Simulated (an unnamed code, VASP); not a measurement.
# Cross-check of Co (Cobalt) between VASP and the unnamed code

One calculation is typed for both programs; each brings its own data sets. How far apart do they land? The cell is taken from a series of runs on this material, whose earlier steps may have relaxed, scaled, displaced or heated it; both programs get it as it stands.

Calculated with the unnamed code; plane waves, with VASP 6.6.1 beside it; PBE.

### 1. Starting point

Symmetry: P6_3/mmc, No. 194, hexagonal system. Conventional cell: a = 2.507 Å, b = 2.507 Å, c = 4.070 Å, α = 90.00°, β = 90.00°, γ = 120.00°. Co has 12 Co at 2.50 to 2.51 Å nearest.

### 2. The unnamed code: single point, PBE, pair 1

The unnamed code runs on its default PAW (the set named soft_2) files.

With cell and atoms fixed, the geometry can't cause a difference; cores, projectors, grids and the points listed under the comparison can.

Contents of input.yaml:

```yaml
crystal:
  lattice:
    - [2.5074, 0.0, 0.0]
    - [-1.2537, 2.1714720974, 0.0]
    - [0.0, 0.0, 4.0699]
  atoms:
    - { symbol: Co, position: [0.3333333333, 0.6666666667, 0.25], spin: 0.6985 }
    - { symbol: Co, position: [0.6666666667, 0.3333333333, 0.75], spin: 0.6985 }
magnetization:
  spin_polarized: true
  initial_magnetization: 1.397
  spin_locking: { lock_magnetization: hard }
kpoints:
  mp_grid: { grid: [18, 18, 10] }
hamiltonian:
  xc: pbe
scf:
  occupations: { method: fermi_dirac, width: 0.05 }
  max_iter: 120
  convergence: { dr2_threshold: 1.0e-08 }
basis:
  ecutwfc: 420.0
```

Started as:

```
$ dft run input.yaml --threads 1 --pin off --max-ram 2560MiB --backend cpu --events-out ev --progress --plain --runs-dir out
```

Numbers of over 12 decimals in the logs are rounded to 6 here.

The log of the run:

```text
Engine: dft, aarch64-unknown-linux-gnu
Pseudopotentials: kind: paw
Pseudopotential: Co, paw, valence charge 17, recommended cutoff 420 eV (normal), Co.paw
Functional definition: PBE
  parameter kappa = 0.804
  parameter beta = 0.066725
  exchange = pbe_x(kappa = kappa, mu = beta*pi^2/3)
  correlation = pbe_c(beta = beta)
Crystal: 2 atoms, lattice volume = 22.160 Å³
Basis set: ecut = 420 eV, 415 PW (Γ)
Bands: 22, of which v1, the nominal top of the filled ones, is band 17 counted from 1 (16 counted from 0)
Symmetry: 24 space group operations
Space group: P63/mmc (ITA 194), of the structure as read, at distance tolerance 2.8e-5 Å
Magnetic group: BNS 194.263 (UNI 1493), of the structure as read, at distance tolerance 2.8e-5 Å
k-points: 222 of 3240
Non-local potential: Co, projectors of the file, l = 0: 3, l = 1: 2, l = 2: 3, l = 3: 1
PAW form: soft (Blöchl's): semilocal exchange-correlation on the pseudo side does not see the compensation charge
PAW one-centre angular grid: Co, 590 points (default); XC on 64 Gauss nodes
Initial density: superposition of atomic densities (chi_scale 0.1, normalization cell)
Starting moments: Σ|m| = 1.397 μB on 2 of 2 sites
Initial wavefunctions: pseudopotential atomic-orbital guess
Functional: x = pbe(κ = 0.804, μ = 0.219515), c = pbe(β = 0.066725)
SCF iter   1: F=—  HF=-10251.357220 eV  |F-HF|=—  |Δ(HF+E_count)|=         —  Δρ=8.74e-2 (↑4.87e-2 ↓8.74e-2)  dr2=2.34e0  dr2_m=7.88e-2  M=1.397 μB ∫|m|=1.471 μB  β_m=0.30  ethr=3.10e-3  ⟨swp⟩=5.0  Hψ=36740  notcnv=0
preconditioner: auto → none  [metal: Δε(μ)=0.003 eV  Ē_g=7.703 eV  σ=0.050 eV  W_gap=0.02  n_scr=8 (ndim 8)  ℏωp=33.5 eV  f_vac=0.000  D(μ)=5.66/eV (n_scr^D=110)  sad-step TF]
SCF iter   2: F=—  HF=-10250.597332 eV  |F-HF|=—  |Δ(HF+E_count)|=   7.60e-1  Δρ=3.10e-2 (↑8.60e-3 ↓3.10e-2)  dr2=1.52e-1  dr2_m=5.85e-2  M=1.397 μB ∫|m|=1.505 μB  β_m=0.35  ethr=3.10e-3  ⟨swp⟩=2.5  Hψ=18521  notcnv=0
SCF iter   3: F=—  HF=-10251.151630 eV  |F-HF|=—  |Δ(HF+E_count)|=   5.54e-1  Δρ=1.91e-2 (↑1.91e-2 ↓6.74e-3)  dr2=1.71e-2  dr2_m=2.97e-2  M=1.397 μB ∫|m|=1.538 μB  β_m=0.61  ethr=4.46e-4  ⟨swp⟩=2.1  Hψ=12132  notcnv=0
SCF iter   4: F=—  HF=-10251.784505 eV  |F-HF|=—  |Δ(HF+E_count)|=   6.33e-1  Δρ=1.80e-2 (↑1.80e-2 ↓7.14e-3)  dr2=7.89e-2  dr2_m=6.18e-3  M=1.397 μB ∫|m|=1.572 μB  β_m=0.80  ethr=5.04e-5  ⟨swp⟩=2.0  Hψ=19930  notcnv=0
SCF iter   5: F=—  HF=-10251.938426 eV  |F-HF|=—  |Δ(HF+E_count)|=   1.54e-1  Δρ=2.95e-3 (↑5.84e-4 ↓2.95e-3)  dr2=1.25e-3  dr2_m=3.12e-4  M=1.397 μB ∫|m|=1.594 μB  β_m=0.85  ethr=5.04e-5  ⟨swp⟩=2.1  Hψ=20360  notcnv=0
SCF iter   6: F=—  HF=-10251.940257 eV  |F-HF|=—  |Δ(HF+E_count)|=   1.83e-3  Δρ=1.26e-3 (↑9.42e-4 ↓1.26e-3)  dr2=6.14e-4  dr2_m=5.74e-6  M=1.397 μB ∫|m|=1.601 μB  β_m=0.89  ethr=3.67e-6  ⟨swp⟩=1.5  Hψ=13524  notcnv=0
SCF iter   7: F=—  HF=-10251.940091 eV  |F-HF|=—  |Δ(HF+E_count)|=   1.66e-4  Δρ=2.54e-4 (↑2.38e-4 ↓2.54e-4)  dr2=3.10e-5  dr2_m=6.01e-8  M=1.397 μB ∫|m|=1.603 μB  β_m=0.95  ethr=1.81e-6  ⟨swp⟩=1.6  Hψ=11528  notcnv=0
SCF iter   8: F=—  HF=-10251.940088 eV  |F-HF|=—  |Δ(HF+E_count)|=   2.71e-6  Δρ=1.53e-5 (↑1.53e-5 ↓1.26e-5)  dr2=1.03e-7  dr2_m=7.99e-9  M=1.397 μB ∫|m|=1.603 μB  β_m=0.97  ethr=9.12e-8  ⟨swp⟩=2.1  Hψ=13810  notcnv=0
SCF iter   9: F=—  HF=-10251.940088 eV  |F-HF|=—  |Δ(HF+E_count)|=   9.62e-8  Δρ=1.09e-5 (↑1.09e-5 ↓9.65e-6)  dr2=4.78e-8  dr2_m=4.75e-10  M=1.397 μB ∫|m|=1.603 μB  β_m=0.99  ethr=3.04e-10  ⟨swp⟩=2.1  Hψ=17645  notcnv=0
SCF iter  10: F=—  HF=-10251.940088 eV  |F-HF|=—  |Δ(HF+E_count)|=   6.38e-9  Δρ=2.27e-6 (↑2.27e-6 ↓1.92e-6)  dr2=2.60e-9  dr2_m=6.52e-11  M=1.397 μB ∫|m|=1.603 μB  β_m=0.94  ethr=1.41e-10  ⟨swp⟩=2.1  Hψ=13161  notcnv=0
[...]
SCF 1 converged in 11 iterations: F = -10251.940088 eV  dr2 = 3.99e-10
  greatest PAW one-centre occupation: 1.000 electrons in one spin orbital (limit 2), on the Co atom at site 1 (counted from 0), in its partial waves of l = 1
Symmetry: 12 space group operations
k-points: 222 of 3240 (time reversal used)
Initial density: read from a saved state, or passed on in memory by an earlier SCF of this step, an earlier step, the calling program or the single point that the run made first
Starting moments: Σ|m| = 1.397 μB on 2 of 2 sites; this step starts from the density that it was given
Initial wavefunctions: those read from a saved state, or passed on in memory by an earlier step or the calling program
[...]
preconditioner: auto → none  [metal: Δε(μ)=0.003 eV  Ē_g=6.976 eV  σ=0.050 eV  W_gap=0.01  n_scr=8 (ndim 8)  ℏωp=33.5 eV  f_vac=0.000  D(μ)=6.01/eV (n_scr^D=134)]
SCF iter   2: F=—  HF=-10251.940927 eV  |F-HF|=—  |Δ(HF+E_count)|=   8.39e-4  Δρ=1.63e-3 (↑1.63e-3 ↓1.36e-3)  dr2=2.00e-5  dr2_m=4.51e-4  M=1.397 μB ∫|m|=1.604 μB  ethr=2.94e-6  ⟨swp⟩=1.0  Hψ=43168  notcnv=0
SCF iter   3: F=—  HF=-10251.942704 eV  |F-HF|=—  |Δ(HF+E_count)|=   1.78e-3  Δρ=8.59e-4 (↑5.36e-4 ↓8.59e-4)  dr2=4.14e-4  dr2_m=5.75e-6  M=1.397 μB ∫|m|=1.607 μB  ethr=2.29e-6  ⟨swp⟩=1.0  Hψ=22238  notcnv=0
SCF iter   4: F=—  HF=-10251.942693 eV  |F-HF|=—  |Δ(HF+E_count)|=   1.05e-5  Δρ=3.00e-5 (↑8.32e-6 ↓3.00e-5)  dr2=3.01e-7  dr2_m=2.61e-8  M=1.397 μB ∫|m|=1.607 μB  ethr=1.43e-6  ⟨swp⟩=1.0  Hψ=21328  notcnv=0
SCF iter   5: F=—  HF=-10251.942693 eV  |F-HF|=—  |Δ(HF+E_count)|=   6.01e-9  Δρ=4.82e-6 (↑2.28e-6 ↓4.82e-6)  dr2=4.30e-9  dr2_m=1.70e-9  M=1.397 μB ∫|m|=1.607 μB  ethr=2.94e-11  ⟨swp⟩=2.0  Hψ=25974  notcnv=0
SCF iter   6: F=-10251.942693 eV  HF=-10251.942693 eV  |F-HF|=4.98e-10  |Δ(HF+E_count)|=  9.95e-10  Δρ=1.17e-6 (↑1.17e-6 ↓6.91e-7)  dr2=4.93e-10  dr2_m=4.19e-11  M=1.397 μB ∫|m|=1.607 μB  ethr=2.44e-11  ⟨swp⟩=1.0  Hψ=24660  notcnv=0
SCF iter   7: F=-10251.942693 eV  HF=-10251.942693 eV  |F-HF|=4.91e-10  |Δ(HF+E_count)|=    0.00e0  Δρ=1.17e-6 (↑1.17e-6 ↓6.91e-7)  dr2=4.93e-10  dr2_m=4.17e-11  M=1.397 μB ∫|m|=1.607 μB  ethr=1.45e-12  ⟨swp⟩=1.0  Hψ=29285  notcnv=0
SCF 2 converged in 7 iterations: F = -10251.942693 eV  dr2 = 4.93e-10
  greatest PAW one-centre occupation: 1.001 electrons in one spin orbital (limit 2), on the Co atom at site 1 (counted from 0), in its partial waves of l = 1
iter 1 solved again at ethr=1.46e-12 eV; its pass at ethr=3.10e-3 eV (dr2=4.96e-10 eV) is discarded
SCF iter   1: F=—  HF=-10251.942693 eV  |F-HF|=—  |Δ(HF+E_count)|=         —  Δρ=1.17e-6 (↑1.17e-6 ↓6.90e-7)  dr2=4.93e-10  dr2_m=4.17e-11  M=1.397 μB ∫|m|=1.607 μB  β_m=0.30  ethr=1.46e-12  ⟨swp⟩=2.8  Hψ=46102  notcnv=0
preconditioner: auto → none  [metal: Δε(μ)=0.002 eV  Ē_g=8.286 eV  σ=0.050 eV  W_gap=0.01  n_scr=8 (ndim 8)  ℏωp=33.5 eV  f_vac=0.000  D(μ)=5.38/eV (n_scr^D=110)]
SCF iter   2: F=—  HF=-10251.942693 eV  |F-HF|=—  |Δ(HF+E_count)|=  8.48e-10  Δρ=7.70e-6 (↑4.72e-6 ↓7.70e-6)  dr2=3.24e-8  dr2_m=4.88e-10  M=1.397 μB ∫|m|=1.607 μB  β_m=0.17  ethr=1.45e-12  ⟨swp⟩=2.2  Hψ=19159  notcnv=0  recentre
SCF iter   3: F=-10251.942693 eV  HF=-10251.942693 eV  |F-HF|=6.55e-10  |Δ(HF+E_count)|=  8.66e-10  Δρ=1.26e-6 (↑1.26e-6 ↓6.28e-7)  dr2=7.21e-10  dr2_m=2.91e-11  M=1.397 μB ∫|m|=1.607 μB  ethr=1.45e-12  ⟨swp⟩=1.0  Hψ=24972  notcnv=0
SCF 3 converged in 3 iterations: F = -10251.942693 eV  dr2 = 7.21e-10
SCF converged after 3 iterations
Stability not told: the lowest value that the SCF's own minimisation read on its close, 9.9e-2 (residual 8.4e-7), is positive but too near zero to vouch for directions that it does not look along: no lower mode is shown, and none is ruled out
Magnetization: 1.3970 μB (17.6985 up, 16.3015 down)
Absolute magnetization: 1.6076 μB (∫|ρ↑−ρ↓|, with the PAW one-centre terms)
Spin contamination: 0.0614 ħ² per cell (⟨S²⟩ above its minimum at these occupations)
Per-site moments (μB) at R_I (Å): [(0.352084, 1.030153), (1.134225, 1.030153)]
Free energy (F): -10251.942693 eV
Harris-Foulkes:  -10251.942693 eV  (|F-HF|=6.55e-10)
Internal energy: -10251.898771 eV  (E = F + TS)
E sigma→0 (E₀):  -10251.920732 eV
Entropy (-TS):   -0.043923 eV (-21.961 meV/atom)
Fermi energy:    18.114838 (↑ 17.950929, ↓ 18.278747) eV
--- Per-component energies (eV) ---
  E_band       = -503.191558
  E_kinetic    = 906.497136
  E_local      = -5723.227319  (includes V_loc(G=0)·N_el)
  E_nonlocal   = 906.622247
  E_hartree    = 2395.808894
  E_xc         = -317.594885
  E_vxc        = -409.813410  (∫ρ·V_xc dr)
  E_paw        = -3028.730600  (= ΣΔE_a)
  E_vpaw       = -974.888166  (= ΣTr[D̂ρ^β])
  E_aug_tail   = 0.000160  (compensation charges beyond the density's cutoff)
  E_ewald      = -5391.274405
  E_smearing   = -0.043923  (= −TS)
  E_closure    = -0.000000  (closes the sum)
  Σ components = -10251.942693   (vs F -10251.942693, Δ=0.00e0)
--- Band table (eV; the first three rows and the last of 444) ---
  k-point 0 ↑: bands = [... 13 lower, 16.5062, 16.5062, 16.6818, 16.6818, 17.8649, 17.8649, 18.0136, 24.5409, ... 1 higher]
  k-point 1 ↑: bands = [... 13 lower, 16.4485, 16.4485, 16.7679, 16.7679, 17.6463, 17.8610, 17.8610, 25.1187, ... 1 higher]
  k-point 2 ↑: bands = [... 13 lower, 16.3505, 16.3505, 16.8781, 16.9351, 16.9351, 17.8435, 17.8435, 26.5539, ... 1 higher]
  k-point 221 ↓: bands = [... 13 lower, 16.2858, 17.4928, 17.5775, 18.6612, 18.7799, 24.0809, 24.2402, 25.7719, ... 1 higher]
```

Wall time 2.1 min (1 thread of Arm Neoverse V1, shared host); peak memory 0.94 GiB.

### 3. VASP: single point, PBE, pair 1

The same cell, functional, mesh and smearing now go to VASP, with its own data sets.

Lines of VASP's logs that name or quote its potential files are left out.

Contents of INCAR:

```
SYSTEM = Co
PREC = Accurate
ENCUT = 520
EDIFF = 1E-06
NELM = 200
ISMEAR = -1
SIGMA = 0.05
LREAL = .FALSE.
ALGO = Normal
GGA = PE
NBANDS = 17
ISPIN = 2
MAGMOM = 0.35 1.13
LASPH = .TRUE.
LMAXMIX = 4
LORBIT = 11
LWAVE = .FALSE.
LCHARG = .FALSE.
ISIF = 2
NUPDOWN = 1.397
GGA_COMPAT = .FALSE.
KPAR = 2
```

Contents of POSCAR:

```
Co
1.0
    2.5074000000      0.0000000000      0.0000000000
   -1.2537000000      2.1714720974      0.0000000000
    0.0000000000      0.0000000000      4.0699000000
Co
2
Direct
    0.3333333334      0.6666666668      0.2500000000
    0.6666666668      0.3333333334      0.7500000000
```

Contents of KPOINTS:

```
Automatic mesh
0
Gamma
18 18 10
0 0 0
```

The projector-augmented-wave data sets are Co (PBE family, release 64).

Started as:

```
$ mpirun -np 2 vasp_std
```

The log of the run:

```text
[banner, memory and clock lines left out]
running    2 mpi-ranks, on    1 nodes
 distrk:  each k-point on    1 cores,    2 groups
 distr:  one band on    1 cores,    1 groups

 POSCAR found type information on POSCAR Co
 POSCAR found :  1 types and       2 ions
 LDA part: xc-table for (Slater+PW92), standard interpolation
 POSCAR, INCAR and KPOINTS ok, starting setup
 FFT: planning ... GRIDC
 FFT: planning ... GRID_SOFT
 FFT: planning ... GRID
 WAVECAR not read
 entering main loop
       N       E                     dE             d eps       ncg     rms          rms(c)
DAV:   1     0.779386761625E+02    0.77939E+02   -0.80577E+03 15576   0.139E+03
DAV:   2    -0.134761565373E+02   -0.91415E+02   -0.83685E+02 15118   0.231E+02
DAV:   3    -0.161796319127E+02   -0.27035E+01   -0.26234E+01 17264   0.529E+01
DAV:   4    -0.162222791197E+02   -0.42647E-01   -0.42627E-01 20276   0.540E+00
DAV:   5    -0.162229926126E+02   -0.71349E-03   -0.71346E-03 17864   0.628E-01    0.142E+01
DAV:   6    -0.142760499639E+02    0.19469E+01   -0.10984E+01 15888   0.699E+01    0.667E+00
DAV:   7    -0.144888127427E+02   -0.21276E+00   -0.40204E+00 18176   0.424E+01    0.132E+01
DAV:   8    -0.137518368437E+02    0.73698E+00   -0.17890E+00 19175   0.301E+01    0.267E+00
DAV:   9    -0.137183542450E+02    0.33483E-01   -0.92535E-02 21501   0.514E+00    0.107E+00
DAV:  10    -0.137113659237E+02    0.69883E-02   -0.54457E-03 18551   0.130E+00    0.339E-01
DAV:  11    -0.137094367896E+02    0.19291E-02   -0.83057E-04 23182   0.536E-01    0.104E-01
DAV:  12    -0.137094859247E+02   -0.49135E-04   -0.27328E-04 23476   0.266E-01    0.824E-02
DAV:  13    -0.137095883328E+02   -0.10241E-03   -0.38610E-04 22768   0.374E-01    0.665E-02
DAV:  14    -0.137096742083E+02   -0.85875E-04   -0.38884E-04 24930   0.391E-01    0.580E-02
DAV:  15    -0.137097607900E+02   -0.86582E-04   -0.10198E-03 23759   0.636E-01    0.336E-02
DAV:  16    -0.137097777788E+02   -0.16989E-04   -0.57487E-04 24650   0.465E-01    0.127E-02
DAV:  17    -0.137097805713E+02   -0.27925E-05   -0.86834E-05 22800   0.190E-01    0.619E-03
DAV:  18    -0.137097817282E+02   -0.11568E-05   -0.19131E-05 13093   0.946E-02    0.909E-04
DAV:  19    -0.137097817931E+02   -0.64952E-07   -0.95173E-07  8221   0.938E-03
   1 F= -.13709782E+02 E0= -.13687607E+02  d E =-.443505E-01  mag=     1.3970
```

Hardware: 2 MPI ranks of AMD EPYC 7R43 (Zen 3), shared host.

OUTCAR, selected parts (step 3):

```text
ion  position               nearest neighbor table
   1  0.333  0.667  0.250-   2 2.50   2 2.50   2 2.50   2 2.50   2 2.50   2 2.50
   2  0.667  0.333  0.750-   1 2.50   1 2.50   1 2.50   1 2.50   1 2.50   1 2.50

  LATTYP: Found a hexagonal cell.
 ALAT       =     2.5074000000
 C/A-ratio  =     1.6231554598

 Subroutine GETGRP returns: Found 24 space group operations
 (whereof 12 operations were pure point group operations)

The static configuration has the point symmetry D_3d.
 The point group associated with its full space group is D_6h.

 Found    222 irreducible k-points:

   k-points           NKPTS =    222   k-points in BZ     NKDIM =    222   number of bands    NBANDS=     17

   dimension x,y,z NGX =    20 NGY =   20 NGZ =   30
   dimension x,y,z NGXF=    40 NGYF=   40 NGZF=   60

   ENCUT  =  520.0 eV  38.22 Ry    6.18 a.u.   4.66  4.66  7.57*2*pi/ulx,y,z

   NELECT =      18.0000    total number of electrons

 k-points in reciprocal lattice and weights: Automatic mesh
   0.00000000  0.00000000  0.00000000       0.000
   0.05555556  0.00000000  0.00000000       0.002
   0.11111111  0.00000000  0.00000000       0.002
   0.16666667 -0.00000000  0.00000000       0.002
   0.22222222 -0.00000000  0.00000000       0.002
   0.27777778  0.00000000  0.00000000       0.002
   0.33333333  0.00000000  0.00000000       0.002
   0.38888889 -0.00000000  0.00000000       0.002
   0.44444444 -0.00000000  0.00000000       0.002
[...]
0.33333333  0.27777778  0.50000000       0.004
   0.33333333  0.33333333  0.50000000       0.001

 average (electrostatic) potential at core
       1 -78.6217       2 -78.6714

 E-fermi :   9.9907

 spin component 1
 k-point     1 :       0.0000    0.0000    0.0000
  band No.  band energies     occupation
    ...
      7       8.2372      1.00000
      8       8.4088      1.00000
      9       8.4088      1.00000
     10       9.5753      0.85252
     11       9.5753      0.85252
     12       9.8483      0.02397
     13      16.3166      0.00000
     14      31.7446      0.00000
     15      34.2873      0.00000
     16      34.2873      0.00000
    ...

 k-point     2 :       0.0556    0.0000    0.0000
  band No.  band energies     occupation
    ...
      7       8.2835      1.00000
      8       8.3340      1.00000
      9       8.3784      1.00000
     10       8.9770      1.00000
     11       9.5873      0.81967
     12      10.5928      0.00000
     13      16.3333      0.00000
     14      30.9519      0.00000
     15      32.7007      0.00000
     16      33.0241      0.00000
    ...

 k-point     3 :       0.1111    0.0000    0.0000
  band No.  band energies     occupation
    ...
      7       8.1869      1.00000
      8       8.2948      1.00000
      9       8.4187      1.00000
     10       8.5701      1.00000
     11       9.6180      0.71100
     12      11.5603      0.00000
     13      16.3877      0.00000
     14      28.6885      0.00000
     15      31.3798      0.00000
     16      31.8766      0.00000
    ...

 k-point     4 :       0.1667   -0.0000    0.0000
  band No.  band energies     occupation
    ...
      7       8.1757      1.00000
      8       8.3006      1.00000
      9       8.3981      1.00000
     10       8.6316      1.00000
     11       9.6563      0.53328
     12      12.6231      0.00000
     13      16.4920      0.00000
     14      26.1398      0.00000
     15      29.8298      0.00000
     16      31.2846      0.00000
    ...

 k-point     5 :       0.2222   -0.0000    0.0000
  band No.  band energies     occupation
    ...
      6       8.0408      1.00000
      7       8.2600      1.00000
      8       8.4172      1.00000
      9       8.5453      1.00000
     10       8.9036      1.00000
     11       9.6930      0.35439
     12      13.7709      0.00000
     13      16.6584      0.00000
     14      23.6569      0.00000
     15      28.4195      0.00000
    ...

 k-point     6 :       0.2778    0.0000    0.0000
  band No.  band energies     occupation
    ...
      6       7.9072      1.00000
      7       8.1284      1.00000
      8       8.7330      1.00000
      9       8.8903      1.00000
     10       9.2088      0.99989
     11       9.7230      0.23160
     12      14.9956      0.00000
     13      16.8649      0.00000
     14      21.3729      0.00000
     15      27.1797      0.00000
    ...

  Total       -1.6957758     -1.6957758     -1.9395709      0.0000000      0.0000000      0.0000000
  in kB     -122.6076038   -122.6076038   -140.2344186      0.0000000      0.0000000      0.0000000
  external PRESSURE =    -128.4832088 kB  Pullay stress =       0.0000000 kB

  energy-cutoff  :      520.00
  volume of cell :       22.16
      direct lattice vectors                 reciprocal lattice vectors
     2.507400000  0.000000000  0.000000000     0.398819494  0.230258542  0.000000000
    -1.253700000  2.171472097  0.000000000     0.000000000  0.460517085  0.000000000
     0.000000000  0.000000000  4.069900000     0.000000000  0.000000000  0.245706283

 POSITION                                       TOTAL-FORCE (eV/Angst)
 -----------------------------------------------------------------------------------
      0.00000      1.44765      1.01747         0.000000      0.000000     -0.000000
      1.25370      0.72382      3.05242        -0.000000      0.000000      0.000000
 -----------------------------------------------------------------------------------
    total drift:                                0.000000      0.000000     -0.000000

  FREE ENERGIE OF THE ION-ELECTRON SYSTEM (eV)
  ---------------------------------------------------
  free  energy   TOTEN  =       -13.7097817931 eV

  energy  without entropy=      -13.6654312501  energy(sigma->0) =      -13.68760652

 total charge
# of ion       s       p       d       tot
------------------------------------------
    1        0.473   0.495   7.273   8.240
    2        0.473   0.497   7.256   8.226
--------------------------------------------------
tot          0.946   0.992  14.529  16.466

 magnetization (x)
# of ion       s       p       d       tot
------------------------------------------
    1       -0.010  -0.033   0.373   0.330
    2       -0.009  -0.029   1.138   1.099
--------------------------------------------------
tot         -0.019  -0.063   1.511   1.429

[... 6 further parts left out ...]
```

The run ends at a pressure of -12.85 GPa.

### 4. Side by side

Known differences besides the potentials themselves: VASP starts from the moments at which the unnamed code ended; the data sets hold 34 valence electrons in the unnamed code (on its default PAW (the set named soft_2) files) and 18 in VASP; the cutoff is 420 eV in the unnamed code and 520 eV in VASP; site moments are counted in spheres of each program's own size. Total energies have different zeros and are not compared.

Compared:

```
                             quantity  unnamed  VASP  difference
total moment, fixed by the input (μB)    1.40  1.40        0.00
                   moment on Co2 (μB)    1.13  1.10       +0.03
                   moment on Co1 (μB)    0.35  0.33       +0.02
```

(Part 1 of 2 ends here.)

[Lines on the potential files, build, host, timing and source positions are cut from VASP's logs without a mark.]

[Logs are printed without paths, hosts, clocks, repeated set-up lines and the standing remarks that a program may print on its own settings, such as how far it seeks lower states.]

[Hosts, paths, dates, database ids (printed as entryN), source tags and the programs' standing remarks are cut or masked in the printed files.]

[VASP runs that did not converge can be left out without a line of their own.]
